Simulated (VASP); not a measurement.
Computed with HSE06 screened hybrid, VASP's PBE PAW potentials (set 64) (plane waves; VASP). For the first row: Numerical set-up: 520 eV cut-off, 6×6×6 Γ-centred mesh, Gaussian smearing of 0.050 eV, potentials Si.

```csv
system,energy (eV/atom)
Si (diamond),-6.2838
Si atom,-1.7103
```

Atoms are spin-polarised in a large box without symmetry, with the spin fixed by Hund's rule, and may not be in the lowest state of each functional; no zero-point energy is added.

The cohesive energy of Si is the free atom's energy less the crystal's energy per atom: -1.7103 − (-6.2838) = 4.574 eV/atom. Measured: 4.681 eV/atom at 0 K (as given by Gábor I. Csonka et al., Physical Review B (2009), arXiv:0903.4037; from 0 K enthalpies of formation; zero-point vibration energy (9/8 kB θD) added).

The compound is Si in the diamond structure. The cell's shape comes from a PBE relaxation.
